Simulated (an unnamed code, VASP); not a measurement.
# Ti31O64 (V_Ti) in two plane-wave programs

One calculation is typed for both programs; each brings its own data sets. How far apart do they land? The cell is taken from a series of runs on this material, whose earlier steps may have relaxed, scaled, displaced or heated it; both programs get it as it stands.

Main program and level: unnamed code; plane waves, with VASP 6.6.1 beside it; r2SCAN.

## Step 1: Starting point

The cell holds 95 atoms: 31 Ti and 64 O. Its edges and angles: a = 9.092 Å, b = 11.028 Å, c = 9.789 Å, α = 90.0°, β = 90.0°, γ = 90.0°. It derives from TiO2 (TiO2 (Pbcn)). Nearest the centre at fractional (0.500, 0.412, 0.625): O40 at 1.95 Å, O75 at 2.01 Å, O42 at 2.10 Å, O65 at 2.12 Å, O62 at 2.23 Å, O93 at 2.25 Å, Ti27 at 3.03 Å, Ti31 at 3.03 Å.

## Step 2: VASP: single point, r2SCAN

A single point takes one fixed geometry, so differences don't come from the geometry; what else differs is listed under the comparison.

Lines of VASP's logs that name or quote its potential files are left out.

Contents of INCAR:

```
SYSTEM = Ti31O64
PREC = Accurate
ENCUT = 580
EDIFF = 1E-06
NELM = 120
ISMEAR = -1
SIGMA = 0.01
LREAL = Auto
ALGO = Normal
METAGGA = R2SCAN
LASPH = .TRUE.
NBANDS = 444
LORBIT = 11
LWAVE = .FALSE.
LCHARG = .FALSE.
ISIF = 2
ISYM = 0
GGA_COMPAT = .FALSE.
LMIXTAU = .TRUE.
```

Contents of POSCAR:

```
Ti31O64
1.0
    9.0921830200      0.0000000000      0.0000000000
    0.0000000000     11.0276845349      0.0000000000
    0.0000000000      0.0000000000      9.7892710761
Ti O
31 64
Direct
    0.2434523254      0.3378720866      0.3714396262
    0.9956782819      0.4123040820      0.1198744553
[... 2 atom lines left out ...]
    0.2446668756      0.3285722394      0.8804175704
    0.9985257345      0.4158071389      0.6258375611
    0.2505887929      0.1623447195      0.6239794406
[... 7 atom lines left out ...]
    0.2501336278      0.6639584971      0.6245937897
[... 1 atom line left out ...]
    0.7608621929      0.3299657018      0.3703388305
[... 2 atom lines left out ...]
    0.5019337761      0.0871153761      0.3733673697
    0.7444319673      0.3344738785      0.8646480454
    0.7403460065      0.1703942369      0.6303058729
    0.4981421421      0.0860511715      0.8754757871
[... 3 atom lines left out ...]
    0.4927209360      0.5850035154      0.3848169077
[... 2 atom lines left out ...]
    0.7506061054      0.6616676527      0.6242148819
    0.5059278018      0.5859317187      0.8652582185
    0.3640296673      0.3089866355      0.0429702604
    0.1173438074      0.4412435773      0.4590778187
    0.3902972776      0.4396927345      0.2951548185
[... 1 atom line left out ...]
    0.3644519721      0.1912948866      0.2928522703
[... 2 atom lines left out ...]
    0.1318811500      0.1904572759      0.4585836633
    0.3607907627      0.3022506211      0.5377737066
[... 1 atom line left out ...]
    0.3858201100      0.4425769480      0.8082472593
    0.1447928795      0.3121739335      0.7051475112
    0.3635435124      0.1890579737      0.7925682858
[... 1 atom line left out ...]
    0.3861852288      0.0618224587      0.5394804623
[... 5 atom lines left out ...]
    0.3638729212      0.6928400719      0.2906205705
[... 1 atom line left out ...]
    0.3871544739      0.5610167280      0.0454930384
[... 1 atom line left out ...]
    0.3636599205      0.8126745783      0.5401701299
[... 3 atom lines left out ...]
    0.3640202302      0.6901906450      0.7898058826
    0.1156214553      0.5583301996      0.7097913965
    0.3766862632      0.5678037968      0.5354891638
[... 2 atom lines left out ...]
    0.6231067794      0.4464151925      0.4453677949
[... 1 atom line left out ...]
    0.6369068847      0.3098359177      0.2065791639
[... 3 atom lines left out ...]
    0.6336640595      0.1938759703      0.4577080708
    0.8680540974      0.3094485111      0.5380597038
    0.6064086172      0.4393020944      0.9531377283
    0.8878898560      0.4407190923      0.7878356169
    0.6466028359      0.2998844374      0.7127823254
    0.8699256514      0.1898814680      0.7915007387
    0.6131093565      0.0572391262      0.7096182065
[... 1 atom line left out ...]
    0.6348415733      0.1897238019      0.9592710540
[... 5 atom lines left out ...]
    0.6138946074      0.5599912124      0.2046356702
[... 1 atom line left out ...]
    0.6359767402      0.6893613013      0.4594531113
[... 3 atom lines left out ...]
    0.6366546101      0.8107989117      0.7092272590
[... 1 atom line left out ...]
    0.6249098214      0.5685821579      0.7158934503
    0.8867349270      0.5568125702      0.5381073139
    0.6373389094      0.6923061750      0.9599689705
```

Contents of KPOINTS:

```
Points of the shifted mesh
8
Reciprocal
 0.2500000000  0.2500000000  0.2500000000 1
 0.2500000000  0.2500000000  0.7500000000 1
 0.2500000000  0.7500000000  0.2500000000 1
 0.2500000000  0.7500000000  0.7500000000 1
 0.7500000000  0.2500000000  0.2500000000 1
 0.7500000000  0.2500000000  0.7500000000 1
 0.7500000000  0.7500000000  0.2500000000 1
 0.7500000000  0.7500000000  0.7500000000 1
```

Potentials, in the order of the species: Ti_sv and O (PBE family, release 64).

Command:

```console
$ export OMP_NUM_THREADS=3
$ mpirun -np 1 vasp_std
```

Numbers of over 12 decimals in the logs are rounded to 6 here.

The program printed:

```text
[banner, memory and clock lines left out]
running    1 mpi-ranks, on    1 nodes
[...]
Offloading initialized ...    1 GPUs detected
[...]
|                                                                             |
|               ----> ADVICE to this user running VASP <----                  |
|                                                                             |
|     You enforced a specific xc type in the INCAR file but a different       |
|     [... a line on the potential file left out ...]
|     I HOPE YOU KNOW WHAT YOU ARE DOING!                                     |
|                                                                             |

 LDA part: xc-table for (None), standard interpolation
 POSCAR, INCAR and KPOINTS ok, starting setup
[...]
entering main loop
       N       E                     dE             d eps       ncg     rms          rms(c)
DAV:   1     0.139419192851E+05    0.13942E+05   -0.39176E+05  7112   0.224E+03
DAV:   2     0.194887058276E+04   -0.11993E+05   -0.11538E+05  7104   0.710E+02
DAV:   3    -0.119662659248E+04   -0.31455E+04   -0.30282E+04  8528   0.307E+02
DAV:   4    -0.154888708920E+04   -0.35226E+03   -0.34789E+03  9872   0.109E+02
[...]
DAV:  29    -0.108613834476E+04    0.10833E-04   -0.54678E-05  8056   0.939E-03    0.183E-02
DAV:  30    -0.108613834658E+04   -0.18209E-05   -0.97459E-06  7120   0.625E-03    0.113E-02
DAV:  31    -0.108613834716E+04   -0.57581E-06   -0.19630E-06  4536   0.291E-03
   1 F= -.10861383E+04 E0= -.10861280E+04  d E =-.207341E-01
```

From OUTCAR (step 2):

```text
  FREE ENERGIE OF THE ION-ELECTRON SYSTEM (eV)
  ---------------------------------------------------
  free  energy   TOTEN  =     -1086.1383471565 eV

  energy  without entropy=    -1086.1176130298  energy(sigma->0) =    -1086.12798009
```

The run ends at a pressure of 2.47 GPa, with forces up to 1.5 eV/Å.

## Step 3: unnamed code: single point, r2SCAN

The unnamed code runs on its PAW soft_1 files.

The same cell, functional, mesh and smearing now go to the unnamed code.

Contents of input.yaml:

```yaml
crystal:
  checkpoint: "../qm1_M1.relax_smeared.run"
  host: checkpoint
basis:
  ecutwfc: 500
  xc_grid: 2
hamiltonian:
  xc: r2scan
  pseudopotentials: { kind: paw, paw: { folder: soft_1 } }
kpoints:
  mp_grid: { grid: [2, 2, 2], shift: [0.5, 0.5, 0.5] }
scf:
  occupations: { method: fermi_dirac, width: 0.01 }
  max_iter: 80
output:
  forces: true
  eigenvalues: true
  charged_corrections: { defect_position: [0.5, 0.412091, 0.625] }
checkpoint:
  read: "../qm1_M1.relax_smeared.run"
  write: "../qm1_M1.point_neutral.run"
  compress: false
  write_wavefunctions: false
  write_every: 100000
```

Command:

```console
$ dft run input.yaml --threads 32 --pin off --max-ram 56524MiB --backend cuda --events-out ev --progress --plain --runs-dir out --max-vram 78GiB
```

The program printed:

```text
Warning: checkpoint.read: spin treatment differs: saved collinear, current unpolarized; the saved charge density seeds this run and the saved magnetisation is not carried: this deck is unpolarised; the saved density holds an absolute magnetisation of 3.5e0 μB; saved orbitals and DFT+U occupations are not carried; the saved kinetic-energy density and PAW projector densities are carried summed over spin
checkpoint.read: the saved state was converged at a total charge of -1 e, and this run's is 0 e: a saved density that it takes is scaled to its electron count
crystal.checkpoint: the structure is that of <dir>, a `relax` run, at its step 13: its result, under r2scan at a charge of -1 e; 95 atoms read, 0 with a starting moment; this deck's charge is 0 e; crystal.structure_sha256 for this input is
Engine: dft, aarch64-unknown-linux-gnu
Pseudopotentials: kind: paw
Pseudopotential: Ti, paw, valence charge 12, recommended cutoff 500 eV (meta_gga), soft_1/Ti.paw
Pseudopotential: O, paw, valence charge 6, recommended cutoff 500 eV (meta_gga), soft_1/O.paw
Functional definition: r2SCAN
  parameter k0 = 0.174
  parameter k1 = 0.065
  parameter a1 = 4.9479
  exchange = r2scan_x(k0 = k0, k1 = k1, a1 = a1)
  correlation = r2scan_c
[...]
Crystal: 95 atoms, lattice volume = 981.528 Å³
Basis set: ecut = 500 eV, 24899 PW (Γ), exchange–correlation on 144×162×144 points (8 copies of the dense FFT grid, shifted against one another)
Bands: 473, of which v1, the nominal top of the filled ones, is band 378 counted from 1 (377 counted from 0)
Symmetry: 1 space group operations
Space group: P1 (ITA 1), of the structure as read, at distance tolerance 9.9e-5 Å
k-points: 4 of 8 (time reversal used)
Non-local potential: Ti, projectors of the file, l = 0: 3, l = 1: 2, l = 2: 3, l = 3: 1
Non-local potential: O, projectors of the file, l = 0: 2, l = 1: 2, l = 2: 1
PAW form: soft (Blöchl's): semilocal exchange-correlation on the pseudo side does not see the compensation charge
PAW frozen core: Ti, regenerated for the run's functional (the file was generated under x = pbe(κ = 0.804, μ = 0.219515), c = pbe(β = 0.066725))
PAW frozen core: O, regenerated for the run's functional (the file was generated under x = pbe(κ = 0.804, μ = 0.219515), c = pbe(β = 0.066725))
PAW one-centre angular grid: Ti, 590 points (default); XC on 160 Gauss nodes
PAW one-centre angular grid: O, 302 points (default); XC on 160 Gauss nodes
Initial density: read from a saved state, or passed on in memory by an earlier SCF of this step, an earlier step, the calling program or the single point that the run made first
Initial wavefunctions: pseudopotential atomic-orbital guess
[...]
Functional: x = r2scan, c = r2scan; τ floored in thin density (d = 2e-4 eV/Å³)
iter 1 solved again at ethr=1.72e-3 eV; its pass at ethr=3.10e-3 eV (dr2=1.30e1 eV) is discarded
SCF iter   1: F=—  HF=-114160.210814 eV  |F-HF|=—  |Δ(HF+E_count)|=         —  Δρ=3.03e-2  dr2=1.30e1  dr2_τ=3.70e-1  ethr=1.72e-3  ⟨swp⟩=2.0  Hψ=8362  notcnv=0
preconditioner: auto → LDOS  [insulator: Δε(μ)=0.026 eV  Ē_g=10.185 eV  σ=0.010 eV  W_gap=0.57  n_scr=282 (ndim 8)  ℏωp=26.7 eV  f_vac=0.023  D(μ)=31.62/eV (n_scr^D=232)  ε∞_Penn≈7.9  β→1.0]
SCF iter   2: F=—  HF=-114159.788553 eV  |F-HF|=—  |Δ(HF+E_count)|=   4.22e-1  Δρ=2.97e-2  dr2=9.45e0  dr2_τ=6.99e-1  ethr=1.72e-3  ⟨swp⟩=2.0  Hψ=3036  notcnv=0
SCF iter   3: F=—  HF=-114159.435381 eV  |F-HF|=—  |Δ(HF+E_count)|=   3.53e-1  Δρ=1.12e-2  dr2=1.65e0  dr2_τ=1.71e-1  ethr=1.25e-3  ⟨swp⟩=2.0  Hψ=2262  notcnv=0  defer=77
SCF iter   4: F=—  HF=-114159.389105 eV  |F-HF|=—  |Δ(HF+E_count)|=   4.63e-2  Δρ=5.94e-3  dr2=4.39e-1  dr2_τ=9.02e-3  ethr=2.18e-4  ⟨swp⟩=1.2  Hψ=1973  notcnv=0  defer=77
SCF iter   5: F=—  HF=-114159.375142 eV  |F-HF|=—  |Δ(HF+E_count)|=   1.40e-2  Δρ=3.71e-3  dr2=1.43e-1  dr2_τ=5.18e-3  ethr=5.81e-5  ⟨swp⟩=2.0  Hψ=1812  notcnv=0  defer=225
SCF iter   6: F=—  HF=-114159.367845 eV  |F-HF|=—  |Δ(HF+E_count)|=   7.30e-3  Δρ=2.74e-3  dr2=9.09e-2  dr2_τ=3.70e-3  ethr=1.89e-5  ⟨swp⟩=4.8  Hψ=1868  notcnv=0  defer=297
[...]
SCF 1 converged in 29 iterations: F = -114159.363194 eV  dr2 = 6.27e-8
[...]
SCF converged after 29 iterations
[...]
k-point 3: bands = ["-50.4790", "-50.4365", "-50.3882", "-50.3813", "-50.3788", "-50.3732", "-50.3654", "-50.3625", "-50.3543", "-50.3488", "-50.3474", "-50.3415", "-50.3349", "-50.3344", "-50.3328", "-50.3234", "-50.3221", "-50.3053", "-50.2972", "-50.2817", "-50.2734", "-50.2666", "-50.2480", "-50.2397", "-50.2395", "-50.1849", "-50.1472", "-50.1391", "-50.1361", "-50.1203", "-50.1193", "-25.7782", "-25.7380", "- [...]
```

Elapsed: 5.6 s, on 1 × NVIDIA GB200 (shared by up to 2 runs) with 32 threads of Arm Neoverse V2, shared host; peak memory 1.5 GiB.

The column dr2 measures how far the density is from self-consistency, as an energy; F and HF (Harris–Foulkes) agree once it is small.

## Step 4: Comparison

Known differences besides the potentials themselves: VASP keeps PBE cores, the unnamed code makes them for the functional; the cutoff is 500 eV in the unnamed code and 580 eV in VASP (PREC = Accurate, projectors in real space); in our runs with r2SCAN, forces from VASP's data set Ti_sv part from the unnamed code's all-electron ones, so neither program is the reference here. Total energies have different zeros and are not compared.

Forces on 10 of the 95 atoms, those with the largest forces and the largest differences (eV/Å; atoms numbered as in POSCAR):

```
atom         unnamed x, y, z            VASP x, y, z
 Ti1    0.782, -0.365, 1.076    0.831, -0.470, 1.083
 Ti5    1.086, 0.808, -0.463    1.125, 0.740, -0.502
 Ti7    0.572, 0.716, -0.390    0.549, 0.810, -0.369
Ti17    -1.097, 0.807, 0.627    -1.161, 0.735, 0.647
Ti21   -0.032, -0.167, 0.014    0.054, -0.192, 0.186
Ti27    0.544, -0.671, 0.640    0.598, -0.750, 0.546
Ti30   -0.049, 0.015, -0.227    0.019, 0.152, -0.267
Ti31  -0.517, -0.523, -0.601  -0.560, -0.595, -0.512
 O40  -0.892, -0.267, -0.330  -0.846, -0.246, -0.301
 O75    -0.004, 0.106, 0.007   -0.172, 0.160, -0.114
```

The forces differ by 53 meV/Å r.m.s., which is 22.4 % of the r.m.s. force of 0.238 eV/Å (both taken over all components).

## Step 5: Results

| Item | Value |
| --- | --- |
| r.m.s. force difference (single point, r2SCAN) | 22 % of the r.m.s. force |

What this shows: The r.m.s. force difference is 22 % of the r.m.s. force (single point, r2SCAN), beyond the 3 % picked in this series as the mark of a large difference. What causes the difference of the single point, r2SCAN pair stays open here. Such differences can come from data sets, numerical settings and the points named under the comparisons, not from the functional's error against experiment.

[Lines on the potential files, build, host, timing and source positions are cut from VASP's logs without a mark.]

[Logs are printed without paths, hosts, clocks, repeated set-up lines and the standing remarks that a program may print on its own settings, such as how far it seeks lower states.]

[Hosts, paths, dates, database ids (printed as entryN), source tags and the programs' standing remarks are cut or masked in the printed files.]

[VASP runs that did not converge can be left out without a line of their own.]
